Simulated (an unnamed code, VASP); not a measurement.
# Cross-check of Li12NCl12 between VASP and the unnamed code, part 2 of 2

One calculation is typed for both programs; each brings its own data sets and cutoff. How far apart do they land?  The structure shown is the end of the VASP relaxation below.

VASP 6.6.1 and the unnamed code.

So far: The starting structure; VASP: relaxation, PBE.

### Step 3. The unnamed code: single point, PBE

Level of this step: the unnamed code beside VASP: Kohn-Sham DFT, plane waves, PBE (unnamed code).

The unnamed code runs on its default PAW (the set named soft_2) files.

The same cell, functional, mesh and smearing now go to the unnamed code, which takes its cutoff from its data sets.

Contents of input.yaml:

```yaml
crystal:
  lattice:
    - [0.0, 5.14952341, 5.14952341]
    - [5.14952341, 0.0, 5.14952341]
    - [7.72428512, 7.72428512, 0.0]
  atoms:
    - { symbol: Cl, position: [0.24686144, 0.26882837, 0.16466747] }
    - { symbol: Cl, position: [0.24941949, 0.25618841, 0.49789148] }
    - { symbol: Cl, position: [0.24343322, 0.27113486, 0.82697653] }
    - { symbol: Cl, position: [0.28078846, 0.65896258, 0.18481435], spin: 0.6 }
    - { symbol: Cl, position: [0.248258, 0.7609533, 0.49141493] }
    - { symbol: Cl, position: [0.24634612, 0.76154063, 0.83463946] }
    - { symbol: Cl, position: [0.73805539, 0.26892143, 0.16439561], spin: 0.6 }
    - { symbol: Cl, position: [0.7431134, 0.24747854, 0.50982932] }
    - { symbol: Cl, position: [0.75576388, 0.26213192, 0.81871366] }
    - { symbol: Cl, position: [0.744951, 0.76241454, 0.16504228] }
    - { symbol: Cl, position: [0.75361264, 0.7610557, 0.49167512] }
    - { symbol: Cl, position: [0.73969061, 0.7614479, 0.83508985] }
    - { symbol: Li, position: [0.97747485, 0.0440922, 0.98071972] }
    - { symbol: Li, position: [0.97423103, 0.03870217, 0.33918812] }
    - { symbol: Li, position: [0.01024191, 0.99437265, 0.66506887] }
    - { symbol: Li, position: [0.99109175, 0.51606755, 0.99954321] }
    - { symbol: Li, position: [0.95483544, 0.4876156, 0.35855061] }
    - { symbol: Li, position: [0.00396442, 0.51859047, 0.65396796] }
    - { symbol: Li, position: [0.50996009, 0.04131248, 0.97888948], spin: 0.6 }
    - { symbol: Li, position: [0.49898073, 0.01186176, 0.3279708] }
    - { symbol: Li, position: [0.48857891, 0.00441956, 0.67174741] }
    - { symbol: Li, position: [0.53268173, 0.49566391, 0.96289903] }
    - { symbol: Li, position: [0.52070153, 0.48524675, 0.35688277] }
    - { symbol: Li, position: [0.4842929, 0.52540432, 0.66329245] }
    - { symbol: "N", position: [0.18863411, 0.92776057, 0.13110973], spin: 0.6 }
total_charge: 1
hamiltonian:
  xc: pbe
  pseudopotentials: { kind: paw }
magnetization:
  spin_polarized: true
kpoints:
  mp_grid: { grid: [2, 2, 2] }
scf:
  occupations: { method: gaussian, width: 0.05 }
  n_extra_bands: 13
output:
  forces: true
  eigenvalues: true
```

On the command line:

```console
dft run input.yaml --threads 8 --pin off --max-ram 18432MiB --backend cpu --events-out ev --progress --plain --runs-dir out
```

Numbers of over 12 decimals in the logs are rounded to 6 here.

The log of the run:

```text
Warning: the band count 75 (scf.n_extra_bands) hosts the net moment |M| = 2.4000 μB (N_el = 124) but caps the reachable moment at 2·n_bands − N_el = 26.0000 μB, below the 89 bands that the automatic rule leaves for it — a moment growing past the seed, or the majority channel's smearing tail, pins there with fewer empty majority states than that count leaves; raise or omit scf.n_extra_bands unless the cap is intended
scf.n_extra_bands = 13 over 62 filled bands (N_el = 124.0): the run solves 75 bands
Engine: dft, aarch64-unknown-linux-gnu
Pseudopotentials: kind: paw
Pseudopotential: Cl, paw, valence charge 7, recommended cutoff 420 eV (normal), Cl.paw
Pseudopotential: Li, paw, valence charge 3, recommended cutoff 420 eV (normal), Li.paw
Pseudopotential: N, paw, valence charge 5, recommended cutoff 420 eV (normal), N.paw
Functional definition: PBE
  parameter kappa = 0.804
  parameter beta = 0.066725
  exchange = pbe_x(kappa = kappa, mu = beta*pi^2/3)
  correlation = pbe_c(beta = beta)
Crystal: 25 atoms, lattice volume = 409.659 Å³
Basis set: ecut = 420 eV, 7973 PW (Γ), exchange–correlation on 100×100×150 points (8 copies of the dense FFT grid, shifted against one another)
Bands: 75, of which v1, the nominal top of the filled ones, is band 62 counted from 1 (61 counted from 0)
Symmetry: 1 space group operations
Space group: P1 (ITA 1), of the structure as read, at distance tolerance 7.4e-5 Å
Magnetic group: BNS 1.1 (UNI 1), of the structure as read, at distance tolerance 7.4e-5 Å
k-points: 8
Non-local potential: Cl, projectors of the file, l = 0: 2, l = 1: 2, l = 2: 2
Non-local potential: Li, projectors of the file, l = 0: 3, l = 1: 2, l = 2: 1
Non-local potential: N, projectors of the file, l = 0: 2, l = 1: 2, l = 2: 1
PAW form: soft (Blöchl's): semilocal exchange-correlation on the pseudo side does not see the compensation charge
PAW one-centre angular grid: Cl, 110 points (default); XC on 64 Gauss nodes
PAW one-centre angular grid: Li, 110 points (default); XC on 64 Gauss nodes
PAW one-centre angular grid: N, 110 points (default); XC on 64 Gauss nodes
Initial density: superposition of atomic densities (chi_scale 0.1, normalization cell, long waves kept (reshape's long-wave potential 0.22 eV rms))
Starting moments: Σ|m| = 2.4 μB on 4 of 25 sites
Initial wavefunctions: pseudopotential atomic-orbital guess
Functional: x = pbe(κ = 0.804, μ = 0.219515), c = pbe(β = 0.066725)
SCF iter   1: F=—  HF=-15838.734617 eV  |F-HF|=—  |Δ(HF+E_count)|=         —  Δρ=2.73e-2 (↑2.53e-2 ↓2.73e-2)  dr2=1.21e1  dr2_m=9.10e-1  M=1.537 μB ∫|m|=1.608 μB  β_m=0.30  ethr=3.10e-3  ⟨swp⟩=11.3  Hψ=5802  notcnv=0
preconditioner: auto → Kerker (q_TF=auto, 2.236 Å⁻¹)  [metal: Δε(μ)=0.028 eV  Ē_g=11.623 eV  σ=0.050 eV  W_gap=0.30  n_scr=84 (ndim 8)  ℏωp=18.3 eV  f_vac=0.000  D(μ)=6.15/eV (n_scr^D=26)]
spin=Collinear: Kerker preconditioning applied to the charge; magnetization (m = ρ↑ − ρ↓) channel mixes plain (no charge-response kernel on spin).
SCF iter   2: F=—  HF=-15837.687030 eV  |F-HF|=—  |Δ(HF+E_count)|=    1.05e0  Δρ=2.03e-2 (↑1.78e-2 ↓2.03e-2)  dr2=5.68e0  dr2_m=6.22e-1  M=1.854 μB ∫|m|=1.905 μB  β_m=0.30  ethr=3.10e-3  ⟨swp⟩=2.4  Hψ=2279  notcnv=0  defer=86
SCF iter   3: F=—  HF=-15836.869836 eV  |F-HF|=—  |Δ(HF+E_count)|=   8.17e-1  Δρ=1.49e-2 (↑1.15e-2 ↓1.49e-2)  dr2=2.31e0  dr2_m=4.58e-1  M=2.000 μB ∫|m|=2.047 μB  β_m=0.30  ethr=3.10e-3  ⟨swp⟩=3.5  Hψ=2257  notcnv=0  defer=87
SCF iter   4: F=—  HF=-15836.388708 eV  |F-HF|=—  |Δ(HF+E_count)|=   4.81e-1  Δρ=9.98e-3 (↑9.98e-3 ↓9.14e-3)  dr2=6.32e-1  dr2_m=2.77e-1  M=2.000 μB ∫|m|=2.047 μB  β_m=0.30  ethr=1.87e-3  ⟨swp⟩=3.9  Hψ=2278  notcnv=0  defer=93
SCF iter   5: F=—  HF=-15836.372918 eV  |F-HF|=—  |Δ(HF+E_count)|=   1.58e-2  Δρ=7.37e-3 (↑7.37e-3 ↓5.62e-3)  dr2=3.00e-1  dr2_m=1.40e-1  M=2.000 μB ∫|m|=2.051 μB  β_m=0.30  ethr=5.10e-4  ⟨swp⟩=2.9  Hψ=2268  notcnv=0  defer=100
SCF iter   6: F=—  HF=-15836.348585 eV  |F-HF|=—  |Δ(HF+E_count)|=   2.43e-2  Δρ=4.89e-3 (↑4.89e-3 ↓4.67e-3)  dr2=1.24e-1  dr2_m=7.54e-2  M=2.000 μB ∫|m|=2.055 μB  β_m=0.30  ethr=2.42e-4  ⟨swp⟩=4.1  Hψ=2126  notcnv=0  defer=100
SCF iter   7: F=—  HF=-15836.360758 eV  |F-HF|=—  |Δ(HF+E_count)|=   1.22e-2  Δρ=4.74e-3 (↑2.84e-3 ↓4.74e-3)  dr2=7.80e-2  dr2_m=4.78e-2  M=2.000 μB ∫|m|=2.060 μB  β_m=0.30  ethr=1.00e-4  ⟨swp⟩=3.6  Hψ=2390  notcnv=0  defer=99
SCF iter   8: F=—  HF=-15836.363288 eV  |F-HF|=—  |Δ(HF+E_count)|=   2.53e-3  Δρ=2.87e-3 (↑2.55e-3 ↓2.87e-3)  dr2=1.94e-2  dr2_m=2.54e-2  M=2.000 μB ∫|m|=2.063 μB  β_m=0.30  ethr=6.29e-5  ⟨swp⟩=2.1  Hψ=1891  notcnv=0  defer=99
Mixer restart at iter 8: flushing history
spin-set hold released at iteration 8 (site moments contracting): the magnetisation degrees of freedom join the quasi-Newton model from the next iteration; the mixer history was flushed
SCF iter   9: F=—  HF=-15836.372037 eV  |F-HF|=—  |Δ(HF+E_count)|=   8.75e-3  Δρ=2.15e-3 (↑1.95e-3 ↓2.15e-3)  dr2=1.45e-2  dr2_m=1.45e-2  M=2.000 μB ∫|m|=2.067 μB  β_m=0.65  ethr=1.56e-5  ⟨swp⟩=1.6  Hψ=1406  notcnv=0  defer=99
preconditioner: auto → Resta (q_TF=auto, 2.236 Å⁻¹)  ε∞=3.5  [insulator: Δε(μ)=0.642 eV  Ē_g=11.566 eV  σ=0.050 eV  W_gap=1.00  n_scr=84 (ndim 8)  ℏωp=18.2 eV  f_vac=0.000  D(μ)=0.00/eV (n_scr^D=0)  ε∞_Penn≈3.5]
spin=Collinear: Resta preconditioning applied to the charge; magnetization (m = ρ↑ − ρ↓) channel mixes plain (no charge-response kernel on spin).
SCF iter  10: F=—  HF=-15836.382850 eV  |F-HF|=—  |Δ(HF+E_count)|=   1.08e-2  Δρ=2.61e-4 (↑2.01e-4 ↓2.61e-4)  dr2=2.25e-3  dr2_m=7.77e-5  M=2.000 μB ∫|m|=2.081 μB  β_m=0.82  ethr=1.17e-5  ⟨swp⟩=2.0  Hψ=2055  notcnv=0  defer=99
SCF iter  11: F=—  HF=-15836.382560 eV  |F-HF|=—  |Δ(HF+E_count)|=   2.90e-4  Δρ=2.90e-4 (↑1.72e-4 ↓2.90e-4)  dr2=1.14e-3  dr2_m=3.26e-5  M=2.000 μB ∫|m|=2.082 μB  β_m=0.73  ethr=1.81e-6  ⟨swp⟩=2.4  Hψ=2049  notcnv=0  defer=98
SCF iter  12: F=—  HF=-15836.382360 eV  |F-HF|=—  |Δ(HF+E_count)|=   2.00e-4  Δρ=6.31e-5 (↑6.31e-5 ↓5.74e-5)  dr2=8.72e-5  dr2_m=8.83e-7  M=2.000 μB ∫|m|=2.082 μB  β_m=0.74  ethr=9.21e-7  ⟨swp⟩=2.0  Hψ=1781  notcnv=0  defer=98
SCF iter  13: F=—  HF=-15836.382148 eV  |F-HF|=—  |Δ(HF+E_count)|=   2.13e-4  Δρ=1.94e-5 (↑1.48e-5 ↓1.94e-5)  dr2=5.97e-6  dr2_m=3.34e-7  M=2.000 μB ∫|m|=2.082 μB  β_m=0.84  ethr=7.04e-8  ⟨swp⟩=2.0  Hψ=1831  notcnv=0  defer=98
SCF iter  14: F=—  HF=-15836.382149 eV  |F-HF|=—  |Δ(HF+E_count)|=   1.27e-6  Δρ=3.82e-6 (↑3.82e-6 ↓3.32e-6)  dr2=2.86e-7  dr2_m=8.60e-9  M=2.000 μB ∫|m|=2.082 μB  β_m=0.92  ethr=4.81e-9  ⟨swp⟩=2.0  Hψ=1702  notcnv=0  defer=98
SCF iter  15: F=-15836.382149 eV  HF=-15836.382149 eV  |F-HF|=4.01e-9  |Δ(HF+E_count)|=   1.24e-7  Δρ=9.85e-7 (↑8.42e-7 ↓9.85e-7)  dr2=1.68e-8  dr2_m=3.17e-10  M=2.000 μB ∫|m|=2.082 μB  ethr=8.06e-11  ⟨swp⟩=17.1  Hψ=6076  notcnv=0
SCF 1 converged in 15 iterations: F = -15836.382149 eV  dr2 = 1.68e-8
  greatest PAW one-centre occupation: 1.000 electrons in one spin orbital (limit 2), on the Li atom at site 21 (counted from 0), in its partial waves of l = 0
SCF converged after 15 iterations
Magnetization: 2.0000 μB (63.0000 up, 61.0000 down)
Absolute magnetization: 2.0825 μB (∫|ρ↑−ρ↓|, with the PAW one-centre terms)
Spin contamination: 0.0060 ħ² per cell (⟨S²⟩ above its minimum at these occupations)
Per-site moments (μB) at R_I (Å): [(0.059202, 1.056233), (0.020504, 1.055579), (0.042554, 1.049937), (0.142867, 0.659751), (0.00229502, 1.025369), (0.00101461, 1.029726), (0.057332, 1.054255), (0.00149167, 0.960489), (0.00149926, 0.955844), (0.000748908, 1.049036), (0.000722519, 1.016651), (0.000485109, 1.017065), (0.00620849, 0.977293), (0.0072633, 0.948135), (0.000361763, 1.042851), (-0.000208155, 1.050619), (0.00310985, 0.960782), (0.000564453, 1.033750), (0.00628306, 0.975599), (-0.000194792, 1.049036), (0.000236346, 1.030478), (0.00306879, 0.955844), (0.00310953, 0.960489), (0.000725389, 1.048343), (0.840388, 0.659751)]
Free energy (F): -15836.382149 eV
Harris-Foulkes:  -15836.382149 eV  (|F-HF|=4.01e-9)
Internal energy: -15836.382149 eV  (E = F + TS)
E sigma→0 (E₀):  -15836.382149 eV
Fermi energy:    2.866069 eV
--- Per-component energies (eV) ---
  E_band       = -1256.751066
  E_kinetic    = 2321.111231
  E_local      = -4164.813117  (includes V_loc(G=0)·N_el)
  E_nonlocal   = -9.739322
  E_hartree    = 1218.769060
  E_xc         = -1473.870463
  E_vxc        = -1705.987434  (∫ρ·V_xc dr)
  E_paw        = -8291.054730  (= ΣΔE_a)
  E_vpaw       = -134.862072  (= ΣTr[D̂ρ^β])
  E_aug_tail   = 0.001304  (compensation charges beyond the density's cutoff)
  E_ewald      = -5436.786113
  E_smearing   = -0.000000  (= −TS)
  E_closure    = 0.000000  (closes the sum)
  E_deformation_potential = 11.513853  (in the stress; not in F)
  Σ components = -15836.382149   (vs F -15836.382149, Δ=0.00e0)
--- Forces (eV/Å), atoms counted from 1 ---
  atom   1  Cl    -0.02013308    -0.00108636    -0.01191525
  atom   2  Cl    -0.00044932     0.00551351    -0.01173262
  atom   3  Cl    -0.00915996    -0.00981833     0.01597935
  atom   4  Cl    -0.10895991     0.09902530    -0.10320854
  atom   5  Cl     0.00757879     0.00759902     0.00810118
  atom   6  Cl     0.00335678     0.00648305     0.01191354
  atom   7  Cl    -0.01993059     0.01234128    -0.00606336
  atom   8  Cl     0.00494136     0.00905274    -0.00424644
  atom   9  Cl     0.00344571    -0.00735776    -0.01089392
  atom  10  Cl     0.00327293     0.00662132    -0.00469453
  atom  11  Cl     0.00004087    -0.00085697    -0.01424483
  atom  12  Cl     0.01464137    -0.01099422    -0.00580109
  atom  13  Li     0.01947789     0.01320800     0.00627223
  atom  14  Li    -0.01233839    -0.00102272     0.00262260
  atom  15  Li     0.00094621    -0.00652593     0.00272765
  atom  16  Li     0.00757102    -0.00550733    -0.00233365
  atom  17  Li     0.00525252    -0.00377134     0.00671737
  atom  18  Li    -0.00293841    -0.00471802     0.00337216
  atom  19  Li     0.01249153    -0.00620672    -0.00458019
  atom  20  Li    -0.00069687     0.00915039    -0.00476802
  atom  21  Li     0.00051630    -0.00357263     0.00960246
  atom  22  Li     0.00976949    -0.00029194     0.00763419
  atom  23  Li     0.00130582    -0.00324051     0.00947835
  atom  24  Li    -0.00251604    -0.00228448     0.00452512
  atom  25  N      0.08255035    -0.10178473     0.09557529
  max |Σ_I F_I| component: 4.54e-5 eV/Å
--- Band table (eV; the first three rows and the last of 16) ---
  k-point 0 ↑: bands = [... 58 lower, 1.7616, 1.8308, 1.8368, 1.8513, 1.8857, 7.1469, 8.3434, 8.6910, ... 9 higher]
  k-point 1 ↑: bands = [... 58 lower, 1.7497, 1.7582, 1.7699, 1.8259, 1.8949, 7.2335, 8.6202, 8.7590, ... 9 higher]
  k-point 2 ↑: bands = [... 58 lower, 1.6905, 1.6959, 1.7171, 2.1282, 2.4711, 6.6530, 8.8966, 9.2670, ... 9 higher]
  k-point 7 ↓: bands = [... 58 lower, 1.6829, 1.7469, 1.7869, 3.4110, 3.7742, 7.5754, 9.2637, 9.4908, ... 9 higher]
```

Elapsed: 9.5 s, on 8 threads of Arm Neoverse V1, shared host; peak memory 1.7 GiB.

### Step 4. Differences

Known differences besides the PAW data sets themselves: the data sets hold 124 valence electrons in the unnamed code (default PAW (the set named soft_2) files) and 100 in VASP; the cutoff is 420 eV in the unnamed code and 400 eV in VASP (PREC = Normal, projectors in real space); VASP leaves aspherical gradient terms in its spheres out (LASPH is not set), the unnamed code keeps them; site moments are counted in spheres of each program's own size. Total energies have different zeros and are not compared.

The two programs side by side:

```
              quantity  unnamed  VASP  difference
gap on the k mesh (eV)   0.790  0.825      -0.035
     total moment (μB)    2.00   2.00        0.00
    moment on N25 (μB)    0.84   0.94       -0.10
    moment on Cl4 (μB)    0.14   0.25       -0.11
    moment on Cl1 (μB)    0.06   0.06        0.00
    moment on Cl7 (μB)    0.06   0.05        0.00
```

At this near-relaxed geometry the largest component of a force difference is 96 meV/Å.

### Step 5. What moves the difference

The difference is large enough to ask for its cause, so further runs change the set-up of one program at a time, as the table lists.

```
                                        run  r.m.s. force difference (meV/Å)
                                   as above                               25
   unnamed's larger PAW set (cutoff 900 eV)                               22
norm-conserving potentials (cutoff 1240 eV)                               28
```

Wall times of the further runs, in the table's order: the unnamed code 46 s and the unnamed code 43 s, on 8 threads of Arm Neoverse V1, shared host.

### Step 6. What came out

```
r.m.s. force difference (single point, PBE) : 25 meV/Å
```

**Reading.** The r.m.s. force difference is 25 meV/Å (single point, PBE), beyond the 12 meV/Å picked in this series as the mark of a large difference. For single point, PBE: no further run halves the r.m.s. force difference; only the unnamed code's side was varied, and the unnamed code's runs with other potentials lie closer to each other than to VASP, which for this quantity points to VASP's side; this was not tested here. How closely two codes agree says nothing of how well the functional describes the real material.

[Lines on the potential files, build, host, timing and source positions are cut from VASP's logs without a mark.]

[Logs are printed without paths, hosts, clocks, repeated set-up lines and the standing remarks that a program may print on its own settings, such as how far it seeks lower states.]

[Hosts, paths, dates, database ids (printed as entryN), source tags and the programs' standing remarks are cut or masked in the printed files.]
